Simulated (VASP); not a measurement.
CdSnAs2, 8 atoms in the cell. Symmetry: I-42d, No. 122, tetragonal system. The conventional cell has a = 6.146 Å, b = 6.146 Å, c = 12.042 Å, α = 90.00°, β = 90.00°, γ = 90.00°. Cd (site symmetry -4) has 4 As at 2.66 Å as nearest neighbours. Around Sn (site symmetry -4) lie 4 As at 2.63 Å. Around As (site symmetry 2) lie 2 Sn at 2.63 Å and 2 Cd at 2.66 Å. The cell is a database's computed one.

- Program: VASP 6.6.1
- Task: relaxation of cell and atoms
- Functional: PBE
- Potentials or basis: VASP PAW PBE potentials, release 64 (Cd, Sn_d, As)
- Cutoff: 600 eV
- k mesh: 8 × 8 × 8
- Occupations: gaussian, width 0.03 eV
- Spin: no spin polarisation
- Further INCAR settings: ALGO = Normal; EDIFF = 1e-06; IBRION = 2; EDIFFG = -0.01; NSW = 90; ISIF = 3

Potentials or basis: VASP PAW PBE potentials, release 64 (Cd, Sn_d, As).

Launch:

```sh
$ cat potpaw_PBE.64/Cd/POTCAR potpaw_PBE.64/Sn_d/POTCAR potpaw_PBE.64/As/POTCAR > POTCAR
$ mpirun -np 2 vasp_std > vasp.out
```

Hardware: 2 MPI ranks on Intel(R) Xeon(R) 6975P-C (Granite Rapids) (shared host).

**Question.** How long does it take, and how much memory?

**Answer.** Run time: 24 min on 2 MPI ranks on Intel(R) Xeon(R) 6975P-C (Granite Rapids), on a shared host, peak memory 1 GiB a rank. Counts: scf iterations 55, k points 59, ion steps 7.
